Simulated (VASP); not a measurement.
TlF in VASP 6.6.1, single-point calculation

INCAR

```
IBRION = -1
ENCUT = 520
NBANDS = 17
LREAL = .FALSE.
ISMEAR = -1
PREC = Accurate
LWAVE = .FALSE.
LASPH = .TRUE.
GGA = PE
NELECT = 19.9
LCHARG = .FALSE.
EDIFF = 1E-8
ISIF = 2
NELM = 120
SIGMA = 0.02
NSW = 0
```

KPOINTS

```
KPOINTS created by Atomic Simulation Environment
0
Gamma
8 8 8
0 0 0
```

POSCAR

```
Tl F
 1.0000000000000000
     0.0000000000000000    2.7563566042409402    2.7563566042409402
     2.7563566042409402    0.0000000000000000    2.7563566042409402
     2.7563566042409402    2.7563566042409402    0.0000000000000000
 Tl  F
   1   1
Cartesian
 -0.0000000000000000  0.0000000000000000 -0.0000000000000000
  2.7563566042409402  2.7563566042409402  2.7563566042409402
```

The recommended PBE PAW datasets give the neutral cell 20 valence electrons.

Command

```
mpirun -np 1 vasp_std
```

Question: How does this run end, and what does it give?

Answer: It converged. Results: pressure -0.9 GPa.

OSZICAR

```
N       E                     dE             d eps       ncg     rms          rms(c)
DAV:   1     0.984587956926E+02    0.98459E+02   -0.10279E+04  1018   0.102E+03
DAV:   2    -0.612570292672E+01   -0.10458E+03   -0.10147E+03  1129   0.262E+02
DAV:   3    -0.879265126476E+01   -0.26669E+01   -0.26581E+01  1201   0.394E+01
DAV:   4    -0.880472788050E+01   -0.12077E-01   -0.12076E-01  1267   0.294E+00
DAV:   5    -0.880483491765E+01   -0.10704E-03   -0.10704E-03  1241   0.271E-01    0.605E+00
DAV:   6    -0.771040488775E+01    0.10944E+01   -0.43099E+00  1019   0.181E+01    0.328E+00
DAV:   7    -0.768096029091E+01    0.29445E-01   -0.31992E-01  1053   0.366E+00    0.158E+00
DAV:   8    -0.766363081161E+01    0.17329E-01   -0.69725E-02  1043   0.228E+00    0.346E-01
DAV:   9    -0.766302068272E+01    0.61013E-03   -0.55190E-03  1175   0.468E-01    0.979E-02
DAV:  10    -0.766354791254E+01   -0.52723E-03   -0.71766E-04  1001   0.203E-01    0.376E-02
DAV:  11    -0.766350229568E+01    0.45617E-04   -0.10109E-04  1159   0.680E-02    0.123E-02
DAV:  12    -0.766350141393E+01    0.88175E-06   -0.14555E-05  1057   0.248E-02    0.376E-03
DAV:  13    -0.766350197898E+01   -0.56506E-06   -0.33814E-06  1051   0.106E-02    0.128E-03
DAV:  14    -0.766350191650E+01    0.62485E-07   -0.21173E-07  1105   0.346E-03    0.569E-04
DAV:  15    -0.766350189827E+01    0.18224E-07   -0.28573E-08  1197   0.106E-03    0.181E-04
DAV:  16    -0.766350187923E+01    0.19041E-07   -0.15013E-09   539   0.293E-04    0.113E-04
DAV:  17    -0.766350188274E+01   -0.35079E-08   -0.56042E-10   526   0.196E-04
   1 F= -.76635019E+01 E0= -.76630957E+01  d E =-.812450E-03
```

The cell is charged and sits in a uniform background.

On sound settings PBE gives a gap of 1.94 eV on its mesh and a pressure of 3.4 GPa for the intended cell.

Time and hardware: the VASP run behind this (2 atoms in its input) took 23 s (wall time) on one MPI rank of Intel Xeon Platinum 8488C. The host was shared with other jobs, which can slow a run.
